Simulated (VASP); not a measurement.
# Sc5As3 (I4/mmm) in VASP: single point with PBE

Aim: the single point of Sc5As3 with PBE.

Everything below comes from runs of VASP 6.6.1. Logs are shortened: lines on timing, memory, paths and dates and some standing lists are left out, and cuts for length are marked.

### 1 The cell of the first run

Symmetry: I4/mmm, No. 139, tetragonal system. The conventional cell has a = 6.461 Å, b = 6.461 Å, c = 7.571 Å, α = 90.00°, β = 90.00°, γ = 90.00°. Sc (site symmetry 2/m) has 8 Sc at 2.97 to 3.79 Å and 6 As at 2.97 Å within 3.9 Å. Sc (site symmetry 4/mmm) has 8 Sc at 2.97 Å and 6 As at 3.23 to 3.79 Å within 3.9 Å. As (site symmetry mmm) has 10 Sc at 2.97 to 3.23 Å and 4 As at 3.23 to 3.79 Å within 3.9 Å. Within 3.9 Å of As (site symmetry 4/mmm) lie 10 Sc at 2.97 to 3.79 Å and 4 As at 3.23 Å.

The cell was generated, and may not be a known phase.

### 2 Single point, PBE

Input file INCAR:

```
SYSTEM = Sc5As3
PREC     = Accurate       ! precision mode
ENCUT    = 500            ! plane-wave cutoff, eV
EDIFF    = 1E-6           ! SCF threshold, eV
ISMEAR   = 0              ! smearing method
SIGMA    = 0.2            ! smearing width, eV
LREAL    = .False.        ! projectors in reciprocal space
LASPH    = .True.         ! aspherical terms in the spheres
NELM     = 120            ! most SCF steps
ALGO     = Normal         ! electronic algorithm
ISIF     = 2              ! what is computed and relaxed
LWAVE    = .False.        ! write WAVECAR
LCHARG   = .False.        ! write CHGCAR
GGA      = PE             ! functional
NBANDS   = 45             ! bands
GGA_COMPAT= .False.
```

Input file KPOINTS:

```
Automatic mesh
0
Gamma
  3 3 3
  0 0 0
```

Input file POSCAR:

```
Sc5As3
1.0
   -3.2304570386      3.2304570386      3.7854468106
    3.2304570386     -3.2304570386      3.7854468106
    3.2304570386      3.2304570386     -3.7854468106
Sc As
5 3
Direct
    0.5000000000      0.5000000000      0.5000000000
    0.0000000000      0.0000000000      0.5000000000
    0.5000000000      0.0000000000      0.0000000000
    0.0000000000      0.5000000000      0.0000000000
    0.0000000000      0.0000000000      0.0000000000
    0.5000000000      0.0000000000      0.5000000000
    0.0000000000      0.5000000000      0.5000000000
    0.5000000000      0.5000000000      0.0000000000
```

Potentials or basis: VASP PAW PBE potentials, release 64 (Sc_sv, As).

Command:

```
> cat potpaw_PBE.64/Sc_sv/POTCAR potpaw_PBE.64/As/POTCAR > POTCAR
> mpirun -np 1 vasp_std > vasp.out
```

OUTCAR:

```text
SYSTEM = Sc5As3
   PREC = Accurate
   ENCUT = 500
   EDIFF = 1E-6
   ISMEAR = 0
   LREAL = .False.
   LASPH = .True.
   NELM = 120
   ISIF = 2
   GGA = PE

 ion  position               nearest neighbor table
   1  0.500  0.500  0.500-   5 2.97   6 2.97   7 2.97   8 2.97   8 2.97   6 2.97   7 2.97   5 2.97
                             3 3.23   3 3.23   4 3.23   4 3.23
   2  0.000  0.000  0.500-   5 2.97   6 2.97   7 2.97   8 2.97   5 2.97   7 2.97   6 2.97   8 2.97
                             4 3.23   3 3.23   3 3.23   4 3.23
   3  0.500  0.000  0.000-   5 2.97   6 2.97   7 2.97   8 2.97   6 2.97   8 2.97   5 2.97   7 2.97
                             1 3.23   1 3.23   2 3.23   2 3.23
   4  0.000  0.500  0.000-   5 2.97   6 2.97   7 2.97   8 2.97   7 2.97   5 2.97   8 2.97   6 2.97
                             2 3.23   1 3.23   1 3.23   2 3.23
   5  0.000  0.000  0.000-   1 2.97   2 2.97   3 2.97   4 2.97   2 2.97   4 2.97   3 2.97   1 2.97

   6  0.500  0.000  0.500-   1 2.97   2 2.97   3 2.97   4 2.97   3 2.97   1 2.97   2 2.97   4 2.97

   7  0.000  0.500  0.500-   1 2.97   2 2.97   3 2.97   4 2.97   4 2.97   2 2.97   1 2.97   3 2.97

   8  0.500  0.500  0.000-   1 2.97   2 2.97   3 2.97   4 2.97   1 2.97   3 2.97   4 2.97   2 2.97

  LATTYP: Found a body centered tetragonal cell.
 ALAT       =     6.4609140772
 C/A-ratio  =     1.1717991496

  Lattice vectors:

 A1 = (  -3.2304570386,   3.2304570386,   3.7854468106)
 A2 = (   3.2304570386,  -3.2304570386,   3.7854468106)
 A3 = (   3.2304570386,   3.2304570386,  -3.7854468106)

Analysis of symmetry for initial positions (statically):
=====================================================================
 Subroutine PRICEL returns:
 Original cell was already a primitive cell.

 Routine SETGRP: Setting up the symmetry group for a
 body centered tetragonal supercell.

 Subroutine GETGRP returns: Found 16 space group operations
 (whereof 16 operations were pure point group operations)
 out of a pool of 16 trial point group operations.

The static configuration has the point symmetry D_4h.

Analysis of symmetry for dynamics (positions and initial velocities):
=====================================================================
 Subroutine PRICEL returns:
 Original cell was already a primitive cell.

 Routine SETGRP: Setting up the symmetry group for a
 body centered tetragonal supercell.

 Subroutine GETGRP returns: Found 16 space group operations
 (whereof 16 operations were pure point group operations)
 out of a pool of 16 trial point group operations.

The dynamic configuration has the point symmetry D_4h.

 Subroutine INISYM returns: Found 16 space group operations
 (whereof 16 operations are pure point group operations),
 and found     1 'primitive' translations

----------------------------------------------------------------------------------------

                                     Primitive cell

  volume of cell :     158.0175

  direct lattice vectors                    reciprocal lattice vectors
    -3.230457039  3.230457039  3.785446811     0.000000000  0.154776861  0.132084804
     3.230457039 -3.230457039  3.785446811     0.154776861  0.000000000  0.132084804
     3.230457039  3.230457039 -3.785446811     0.154776861  0.154776861  0.000000000

  length of vectors
     5.933069434  5.933069434  5.933069434     0.203475483  0.203475483  0.218887536

  position of ions in fractional coordinates (direct lattice)
     0.500000000  0.500000000  0.500000000
     0.000000000  0.000000000  0.500000000
     0.500000000  0.000000000  0.000000000
     0.000000000  0.500000000  0.000000000
     0.000000000  0.000000000  0.000000000
     0.500000000  0.000000000  0.500000000
     0.000000000  0.500000000  0.500000000
     0.500000000  0.500000000  0.000000000

  ion indices of the primitive-cell ions
   primitive index   ion index
                 1           1
                 2           2
                 3           3
                 4           4
                 5           5
                 6           6
                 7           7
                 8           8

----------------------------------------------------------------------------------------

 KPOINTS: Automatic mesh

Automatic generation of k-mesh.
 Grid dimensions read from file:
 generate k-points for:    3    3    3

 Generating k-lattice:

  Cartesian coordinates                     Fractional coordinates (reciprocal lattice)
     0.000000000  0.051592287  0.044028268     0.333333333  0.000000000  0.000000000
     0.051592287  0.000000000  0.044028268     0.000000000  0.333333333  0.000000000
     0.051592287  0.051592287  0.000000000     0.000000000  0.000000000  0.333333333

  Length of vectors
     0.067825161  0.067825161  0.072962512

  Shift w.r.t. Gamma in fractional coordinates (k-lattice)
     0.000000000  0.000000000  0.000000000

 Subroutine IBZKPT returns following result:
 ===========================================

 Found      6 irreducible k-points:

 Following reciprocal coordinates:
            Coordinates               Weight
  0.000000  0.000000  0.000000      1.000000
  0.333333  0.000000  0.000000      8.000000
  0.333333  0.333333  0.000000      8.000000
 -0.333333  0.333333  0.000000      4.000000
 -0.333333  0.333333  0.333333      4.000000
 -0.333333 -0.333333  0.333333      2.000000
   k-points           NKPTS =      6   k-points in BZ     NKDIM =      6   number of bands    NBANDS=     45
   number of dos      NEDOS =    301   number of ions     NIONS =      8
   total plane-waves  NPLWV = 110592
   dimension x,y,z NGX =    48 NGY =   48 NGZ =   48
   dimension x,y,z NGXF=    96 NGYF=   96 NGZF=   96
   ions per type =               5   3
   NGX,Y,Z   is equivalent  to a cutoff of  13.45, 13.45, 13.45 a.u.
   NGXF,Y,Z  is equivalent  to a cutoff of  26.90, 26.90, 26.90 a.u.
 SYSTEM =  Sc5As3
   PREC   = accura    normal or accurate (medium, high low for compatibility)
   ISTART =      0    job   : 0-new  1-cont  2-samecut
   ICHARG =      2    charge: 1-file 2-atom 10-const
   ISPIN  =      1    spin polarized calculation?
   LNONCOLLINEAR =      F non collinear calculations
   LSORBIT =      F    spin-orbit coupling
   LASPH  =      T    aspherical Exc in radial PAW
   ENCUT  =  500.0 eV  36.75 Ry    6.06 a.u.  10.82 10.82 10.82*2*pi/ulx,y,z
   NELM   =    120;   NELMIN=  2; NELMDL= -5     # of ELM steps
   EDIFF  = 0.1E-05   stopping-criterion for ELM
   LREAL  =      F    real-space projection
   EDIFFG = 0.1E-04   stopping-criterion for IOM
   NSW    =      0    number of steps for IOM
   IBRION =     -1    ionic relax: 0-MD 1-quasi-New 2-CG
   NFREE  =      0    steps in history (QN), initial steepest desc. (CG)
   ISIF   =      2    stress and relaxation
   ISYM   =      2    0-nonsym 1-usesym 2-fastsym
   POTIM  = 0.5000    time-step for ionic-motion
   TEBEG  =    0.0;   TEEND  =   0.0 temperature during run
   PSTRESS=    0.0 pullay stress
   NELECT =      70.0000    total number of electrons
   NUPDOWN=      -1.0000    fix difference up-down
   EMIN   =  10.00;   EMAX   =-10.00  energy-range for DOS
   EFERMI =   0.00;   METHOD = LEGACY
   ISMEAR =     0;   SIGMA  =   0.20  broadening in eV -4-tet -1-fermi 0-gaus
   EFERMI_NEDOS =   21; number of points for ismear=-14 and -15
   IALGO  =     38    algorithm
   IMIX   =      4    mixing-type and parameters
     AMIX     =   0.40;   BMIX     =  1.00
     AMIX_MAG =   1.60;   BMIX_MAG =  1.00
  volume/ion in A,a.u.               =      19.75       133.29
  Fermi-wavevector in a.u.,A,eV,Ry     =   1.247975  2.358330 21.190273  1.557441
  Thomas-Fermi vector in A             =   2.382083
   LORBIT       =      0    0 simple, 1 ext, 2 COOP (PROOUT), +10 PAW based schemes
   GGA     = PE    functional components
   LHFCALC =     F    Hartree Fock is set to
   AEXX    =    0.0000 exact exchange contribution
   IVDW    =     0    specifies the selected vdW correction
   LEPSILON=     F    determine dielectric tensor
   LRPA    =     F    only Hartree local field effects (RPA)
 non-spin polarized calculation
 Gauss-broadening in eV      SIGMA  =   0.20
  energy-cutoff  :      500.00
  volume of cell :      158.02
 maximum number of plane-waves:      4034
 NGX is ok and might be reduce to    48
   NGX = 21   NGY = 21   NGZ = 21

 number of electron      70.0000009 magnetization

 Free energy of the ion-electron system (eV)
  ---------------------------------------------------
  ext. energy  EPLUGINS =         0.00000000
  ---------------------------------------------------
  free energy    TOTEN  =       -50.16825400 eV

  energy without entropy =      -50.02917494  energy(sigma->0) =      -50.09871447

 E-fermi :   5.7932     XC(G=0): -10.6816

 val. band max:        5.6877659356   @ k =  -0.3333  -0.3333   0.3333
 cond. band min:       5.8542628865   @ k =  -0.3333  -0.3333   0.3333
 fundamental gap:      0.1664969509
 Fermi energy:         5.7931749424

 k-point     1 :       0.0000    0.0000    0.0000
  band No.  band energies     occupation
      1     -43.7665      2.00000
      2     -43.7327      2.00000
      3     -43.7327      2.00000
      4     -43.7127      2.00000
      5     -43.1791      2.00000
      6     -22.6005      2.00000
[... 37 lines left out ...]
     44       7.4382      0.00000
     45       7.8173      0.00000

 k-point     2 :       0.3333    0.0000    0.0000
  band No.  band energies     occupation
      1     -43.7570      2.00000
      2     -43.7399      2.00000
      3     -43.7278      2.00000
      4     -43.7177      2.00000
      5     -43.1818      2.00000
      6     -22.5857      2.00000
[... 37 lines left out ...]
     44       7.7300      0.00000
     45       7.7868      0.00000

 k-point     3 :       0.3333    0.3333    0.0000
  band No.  band energies     occupation
      1     -43.7467      2.00000
      2     -43.7371      2.00000
      3     -43.7354      2.00000
      4     -43.7221      2.00000
      5     -43.1831      2.00000
      6     -22.5266      2.00000
[... 37 lines left out ...]
     44       7.5283      0.00000
     45       7.8770      0.00000

 k-point     4 :      -0.3333    0.3333    0.0000
  band No.  band energies     occupation
      1     -43.7519      2.00000
      2     -43.7329      2.00000
      3     -43.7329      2.00000
      4     -43.7248      2.00000
      5     -43.1817      2.00000
      6     -22.5474      2.00000
[... 37 lines left out ...]
     44       7.4986      0.00000
     45       7.8955      0.00000

 k-point     5 :      -0.3333    0.3333    0.3333
  band No.  band energies     occupation
      1     -43.7507      2.00000
      2     -43.7437      2.00000
      3     -43.7302      2.00000
      4     -43.7154      2.00000
      5     -43.1845      2.00000
      6     -22.5732      2.00000
[... 37 lines left out ...]
     44       7.7763      0.00000
     45       8.2500      0.00000

 k-point     6 :      -0.3333   -0.3333    0.3333
  band No.  band energies     occupation
      1     -43.7591      2.00000
      2     -43.7352      2.00000
      3     -43.7352      2.00000
      4     -43.7104      2.00000
      5     -43.1845      2.00000
      6     -22.5967      2.00000
[... 37 lines left out ...]
     44       7.8249      0.00000
     45       8.0919      0.00000

------------------------ aborting loop because EDIFF is reached ----------------------------------------

  FORCE on cell =-STRESS in cart. coord.  units (eV):
  Direction    XX          YY          ZZ          XY          YZ          ZX
  --------------------------------------------------------------------------------------
  -------------------------------------------------------------------------------------
  Total        0.3344815      0.3344815     -0.0043458      0.0000000      0.0000000      0.0000000
  in kB        3.3913894      3.3913894     -0.0440633      0.0000000      0.0000000      0.0000000
  external PRESSURE =       2.2462385 kB  Pullay stress =       0.0000000 kB

 VOLUME and BASIS-vectors are now :
 -----------------------------------------------------------------------------
  energy-cutoff  :      500.00
  volume of cell :      158.02
      direct lattice vectors                 reciprocal lattice vectors
    -3.230457039  3.230457039  3.785446811     0.000000000  0.154776861  0.132084804
     3.230457039 -3.230457039  3.785446811     0.154776861  0.000000000  0.132084804
     3.230457039  3.230457039 -3.785446811     0.154776861  0.154776861  0.000000000

 POSITION                                       TOTAL-FORCE (eV/Angst)
 -----------------------------------------------------------------------------------
      1.61523      1.61523      1.89272         0.000000      0.000000      0.000000
      1.61523      1.61523     -1.89272         0.000000      0.000000     -0.000000
     -1.61523      1.61523      1.89272         0.000000     -0.000000      0.000000
      1.61523     -1.61523      1.89272        -0.000000      0.000000     -0.000000
      0.00000      0.00000      0.00000         0.000000      0.000000      0.000000
      0.00000      3.23046      0.00000        -0.000000      0.000000      0.000000
      3.23046      0.00000      0.00000        -0.000000      0.000000      0.000000
      0.00000      0.00000      3.78545         0.000000     -0.000000     -0.000000
 -----------------------------------------------------------------------------------
    total drift:                                0.000000      0.000000     -0.000000

  FREE ENERGIE OF THE ION-ELECTRON SYSTEM (eV)
  ---------------------------------------------------
  free  energy   TOTEN  =       -50.1682540003 eV

  energy  without entropy=      -50.0291749386  energy(sigma->0) =      -50.09871447
```

Run time: 70 s. Hardware: 1 thread of Intel Xeon 8481C, shared host; peak memory 0.32 GiB.

Results:

```
Free energy            : -50.1683 eV
Pressure               : 0.2 GPa
Band gap on the k mesh : zero (bands 35 and 36 overlap by 0.80 eV)
```

Levels at points of the mesh, in eV from the Fermi level:
```csv
k point,band 32,band 33,band 34,band 35,band 36,band 37,band 38,band 39
"(0.00, 0.00, 0.00)",-1.48,-1.23,-1.21,-0.81,-0.65,0.31,0.31,1.31
```

Caveat: the k points lie up to 0.43 Å⁻¹ apart, too coarse for converged energies and pressures of a metal.

The gap in the log of VASP goes by the Fermi energy; the results here count the filled bands.